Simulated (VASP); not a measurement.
# Adsorption of COS on the (0 0 1) face of PtSe2, part 4 of 6

Aim: how strongly COS binds to the (0 0 1) face of PtSe2, and how it shifts the vacuum level. The molecule starts over a hollow site, flat. The start is a cell from a database of measured crystal structures.

VASP 6.6.1, plane waves and PAW; the level of theory is named at each step.

So far. Step 4 (The free molecule): The run ended after 10 ionic steps, 0.230 eV below its first step, once the forces on the free atoms met EDIFFG = -0.03. Step 4 (The free molecule): Energy at zero smearing: -19.86532 eV.

The database entry behind the starting cell has ideal inner coordinates that were not refined, so it need not match the best structure at ambient conditions.

## (5) Relaxing the adsorbed molecule

This step: PBE; plane waves and PAW (Se, Pt, O, C, S) (VASP 6.6.1).

System of this step: Pt4CSe8SO. The cell holds 15 atoms: 8 Se, 4 Pt, 1 O, 1 C and 1 S. Its edges and angles: a = 7.448 Å, b = 7.448 Å, c = 20.531 Å, α = 90.0°, β = 90.0°, γ = 120.0°. It derives from PtSe2. COS (flat) over a hollow site of the (0 0 1) slab of PtSe2, cut from the database cell. Vacuum lies along c.

The molecule is set on the slab as cut, not on the relaxed one, and relaxes with the free layers. ISYM = 0 lifts the symmetry, but a start on a mirror plane can still stay on it.

INCAR

```
SYSTEM = Pt4CSe8SO
PREC = Normal
ENCUT = 400
EDIFF = 1E-05
NELM = 120
ISMEAR = 0
SIGMA = 0.05
LREAL = Auto
ALGO = Fast
GGA = PE
NBANDS = 67
LASPH = .TRUE.
LORBIT = 11
LWAVE = .FALSE.
LCHARG = .FALSE.
NCORE = 4
IBRION = 2
NSW = 70
ISIF = 2
EDIFFG = -0.05
POTIM = 0.4
MAXMIX = 40
IDIPOL = 3
LDIPOL = .TRUE.
DIPOL = 0.5 0.5 0.474
ISYM = 0
```

POSCAR

```
Pt4CSe8SO
1.0
    7.4480012092      0.0000000000      0.0000000000
   -3.7240006046      6.4501582546      0.0000000000
    0.0000000000      0.0000000000     20.5310000000
Se Pt O C S
8 4 1 1 1
Selective dynamics
Direct
    0.3333333300      0.1666666700      0.3750426200  F F F
    0.3333333300      0.6666666700      0.3750426200  F F F
    0.8333333300      0.1666666700      0.3750426200  F F F
    0.8333333300      0.6666666700      0.3750426200  F F F
    0.1666666700      0.3333333300      0.4983196100  T T T
    0.1666666700      0.8333333300      0.4983196100  T T T
    0.6666666700      0.3333333300      0.4983196100  T T T
    0.6666666700      0.8333333300      0.4983196100  T T T
    0.0000000000      0.0000000000      0.4366811200  T T T
    0.0000000000      0.5000000000      0.4366811200  T T T
    0.5000000000      0.0000000000      0.4366811200  T T T
    0.5000000000      0.5000000000      0.4366811200  T T T
    0.8333333300      0.6666666700      0.6249573800  T T T
    0.7003414800      0.4804126700      0.6249573800  T T T
    0.5271837100      0.2378918200      0.6249573800  T T T
```

KPOINTS

```
Automatic mesh
0
Gamma
3 3 1
0 0 0
```

The projector-augmented-wave data sets are Se, Pt, O, C and S (PBE family, release 64).

Command:

```console
mpirun -np 4 vasp_std
```

Output:

```text
[banner, memory and clock lines left out]
running    4 mpi-ranks, on    1 nodes
[...]
LDA part: xc-table for (Slater+PW92), standard interpolation
 POSCAR, INCAR and KPOINTS ok, starting setup
[...]
entering main loop
       N       E                     dE             d eps       ncg     rms          rms(c)
DAV:   1     0.764572148989E+03    0.76457E+03   -0.32516E+04   686   0.965E+02
DAV:   2     0.273507221015E+02   -0.73722E+03   -0.70689E+03   964   0.215E+02
DAV:   3    -0.770521249813E+02   -0.10440E+03   -0.10294E+03   820   0.889E+01
DAV:   4    -0.801075764228E+02   -0.30555E+01   -0.29906E+01   852   0.167E+01
[...]
RMM:  18    -0.758296757324E+02   -0.58764E-04   -0.92088E-06   408   0.706E-03    0.543E-03
RMM:  19    -0.758296951741E+02   -0.19442E-04   -0.46005E-06   353   0.480E-03    0.272E-03
RMM:  20    -0.758297024857E+02   -0.73116E-05   -0.15510E-06   262   0.342E-03
   1 F= -.75829702E+02 E0= -.75829702E+02  d E =-.758297E+02
[... from here on, the cycles between the ionic steps are left out ...]
   2 F= -.71719934E+02 E0= -.71719934E+02  d E =0.410977E+01
   6 F= -.76084582E+02 E0= -.76084582E+02  d E =-.463216E-01
  11 F= -.76414348E+02 E0= -.76414348E+02  d E =-.725582E-01
  16 F= -.76574217E+02 E0= -.76574217E+02  d E =-.427190E-01
  21 F= -.76714093E+02 E0= -.76714093E+02  d E =-.320660E-01
  26 F= -.76859085E+02 E0= -.76859085E+02  d E =-.495843E-01
  31 F= -.76873415E+02 E0= -.76873415E+02  d E =-.752190E-02
  36 F= -.76931459E+02 E0= -.76931459E+02  d E =-.130559E-01
  41 F= -.76960121E+02 E0= -.76960121E+02  d E =-.695262E-02
  46 F= -.76978794E+02 E0= -.76978794E+02  d E =-.368542E-02
  51 F= -.76985058E+02 E0= -.76985058E+02  d E =-.246629E-02
  56 F= -.76990934E+02 E0= -.76990934E+02  d E =-.558438E-02
  61 F= -.76996509E+02 E0= -.76996509E+02  d E =-.227705E-02
  66 F= -.77002637E+02 E0= -.77002637E+02  d E =-.247726E-02
  69 F= -.77009620E+02 E0= -.77009620E+02  d E =-.347374E-02
  70 F= -.77011648E+02 E0= -.77011648E+02  d E =-.202805E-02
[...]
trial-energy change:   -0.002028  1 .order   -0.001863   -0.002001   -0.001725
 step:   0.2556(harm=  0.4626)  dis= 0.02193  next Energy=   -77.016863 (dE=-0.724E-02)
```

The job ended after 12 min (4 MPI ranks of Intel Xeon 6975P-C (Granite Rapids), shared host; peak memory 0.99 GiB).

From OUTCAR (step 5):

```text
 dipolmoment           0.000000      0.000000     -0.074729 electrons x Angstroem

 k-point     1 :       0.0000    0.0000    0.0000
  band No.  band energies     occupation
    ...
     48      -3.8844      2.00000
     49      -3.7511      2.00000
     50      -3.1051      2.00000
     51      -2.5180      2.00000
     52      -2.5122      2.00000
     53      -0.1212      0.00000
     54      -0.1176      0.00000
     55      -0.1123      0.00000
     56       0.1952      0.00000
     57       0.2002      0.00000
    ...

  Total        1.8959248      2.5857283      0.5938949      0.1927399     -0.1343720     -0.0772215
  in kB        3.0797218      4.2002318      0.9647171      0.3130848     -0.2182725     -0.1254379
  external PRESSURE =       2.7482236 kB  Pullay stress =       0.0000000 kB

 POSITION                                       TOTAL-FORCE (eV/Angst)
 -----------------------------------------------------------------------------------
      1.86200      1.07503      7.70000        -0.086609     -0.004057     -0.063815
     -0.00000      4.30011      7.70000         0.039018     -0.016711     -0.124066
      5.58600      1.07503      7.70000         0.081843     -0.036934     -0.096541
      3.72400      4.30011      7.70000        -0.036622      0.058094     -0.038664
     -0.00593      2.15361     10.33555         0.013173     -0.010186      0.034139
     -1.85091      5.37119     10.32882        -0.028281      0.022906      0.051813
      3.72949      2.14455     10.31002         0.016552     -0.017799      0.038135
      1.84348      5.37288     10.33530         0.077391      0.030830      0.001795
     -3.72338      6.44947      9.02704        -0.055732     -0.022928     -0.074410
     -1.85939      3.22660      9.00591        -0.020089     -0.018202      0.082872
     -0.00127      6.45004      9.00536         0.010273     -0.037860      0.037817
      1.85975      3.22382      9.01679         0.008035      0.032756      0.010522
      3.67638      4.06778     13.19999         0.207301      0.505725     -0.128377
      3.28496      3.03846     13.59645        -0.208989     -0.446486      0.232269
      2.75317      1.66971     14.11993        -0.017266     -0.039148      0.036511
 -----------------------------------------------------------------------------------
    total drift:                                0.004099     -0.008166      0.066967

  FREE ENERGIE OF THE ION-ELECTRON SYSTEM (eV)
  ---------------------------------------------------
  free  energy   TOTEN  =       -77.0116484728 eV

  energy  without entropy=      -77.0116484728  energy(sigma->0) =      -77.01164847

 vacuum level on the upper side and lower side of the slab         2.782         3.096

[... 3 parts as in an earlier step ...]

[... 12 further parts left out ...]
[key lines of the parts left out:]
E-fermi :  -2.2195
```

CONTCAR:

```
Pt4CSe8SO
   1.00000000000000
     7.4480012092000001    0.0000000000000000    0.0000000000000000
    -3.7240006046000000    6.4501582545999998    0.0000000000000000
     0.0000000000000000    0.0000000000000000   20.5309999999999988
  Se              Pt              O               C               S
     8     4     1     1     1
Selective dynamics
Direct
     0.3333333300000021    0.1666666699999979    0.3750426200000021   F   F   F
     0.3333333300000021    0.6666666699999979    0.3750426200000021   F   F   F
     0.8333333300000021    0.1666666699999979    0.3750426200000021   F   F   F
     0.8333333300000021    0.6666666699999979    0.3750426200000021   F   F   F
     0.1661465683352021    0.3338846377208203    0.5034117109853491   T   T   T
     0.1678499707568321    0.8327214718940894    0.5030842918069905   T   T   T
     0.6669773777580156    0.3324807696070817    0.5021682121203922   T   T   T
     0.6640058568742512    0.8329836739924008    0.5033997243140353   T   T   T
     0.0000292193615252    0.9998929013856459    0.4396783392754242   T   T   T
     0.0004687652913154    0.5002354963546686    0.4386492637769977   T   T   T
     0.4998201837192330    0.9999821620509495    0.4386224289535810   T   T   T
     0.4995994811806465    0.4998044073038672    0.4391792331238517   T   T   T
     0.8089309383288310    0.6306480247860926    0.6429297662346783   T   T   T
     0.6765864978727203    0.4710667496141991    0.6622398952905353   T   T   T
     0.4990841904894173    0.2588641291146437    0.6877372261699087   T   T   T
```

The steps of the relaxation (22 of 70):

```
step  energy less that of the first step (eV)  largest force (eV/Å)
   1                                   0.0000                4.9733
   4                                  -0.1818                2.4082
   8                                  -0.4966                1.9377
  11                                  -0.5846                1.4033
  14                                  -0.7018                1.3145
  17                                  -0.7684                1.7518
  21                                  -0.8844                1.4567
  24                                  -0.9798                3.2895
  27                                  -1.0232                1.8316
  31                                  -1.0437                0.4105
  34                                  -1.0887                0.4975
  37                                  -1.1066                0.9145
  40                                  -1.1235                0.8277
  44                                  -1.1454                0.2380
  47                                  -1.1523                0.4489
  50                                  -1.1537                0.5282
  54                                  -1.1568                0.3762
  57                                  -1.1627                0.2807
  60                                  -1.1665                0.1521
  63                                  -1.1683                0.4284
  67                                  -1.1764                0.4652
  70                                  -1.1819                0.5614
```

The atoms that moved most (Å):

| atom | dx | dy | dz | length |
| --- | --- | --- | --- | --- |
| S15 | -0.287 | 0.135 | 1.289 | 1.327 |
| C14 | -0.142 | -0.060 | 0.765 | 0.781 |
| O13 | -0.048 | -0.232 | 0.369 | 0.439 |
| Se8 | -0.019 | -0.002 | 0.104 | 0.106 |
| Se5 | -0.006 | 0.004 | 0.105 | 0.105 |
| Se6 | 0.011 | -0.004 | 0.098 | 0.099 |
| Se7 | 0.005 | -0.005 | 0.079 | 0.079 |
| Pt9 | 0.001 | -0.001 | 0.062 | 0.062 |

The relaxed structure:

```xyz
15
Lattice="7.4480 0.0000 0.0000 -3.7240 6.4502 0.0000 0.0000 0.0000 20.5310" Properties=species:S:1:pos:R:3
Se    1.8620    1.0750    7.7000
Se    0.0000    4.3001    7.7000
Se    5.5860    1.0750    7.7000
Se    3.7240    4.3001    7.7000
Se   -0.0059    2.1536   10.3355
Se   -1.8509    5.3712   10.3288
Se    3.7295    2.1446   10.3100
Se    1.8435    5.3729   10.3353
Pt    0.0006   -0.0007    9.0270
Pt   -1.8594    3.2266    9.0059
Pt    3.7227   -0.0001    9.0054
Pt    1.8597    3.2238    9.0168
O     3.6764    4.0678   13.2000
C     3.2850    3.0385   13.5965
S     2.7532    1.6697   14.1199
```

The run used up its steps with a largest force of 0.56 eV/Å at its last finished step, so it is continued.

[end of part 4 of 6]

[Lines on the potential files, build, host, timing and source positions are cut from VASP's logs without a mark.]

[Logs are printed without paths, hosts, clocks, repeated set-up lines and the standing remarks that a program may print on its own settings, such as how far it seeks lower states.]

[Hosts, paths, dates, database ids (printed as entryN), source tags and the programs' standing remarks are cut or masked in the printed files.]

[Runs that stopped without an error message from VASP are left out.]

[In band tables of VASP the shares of atoms and orbitals are scaled to a sum of 1 inside the atoms' spheres.]
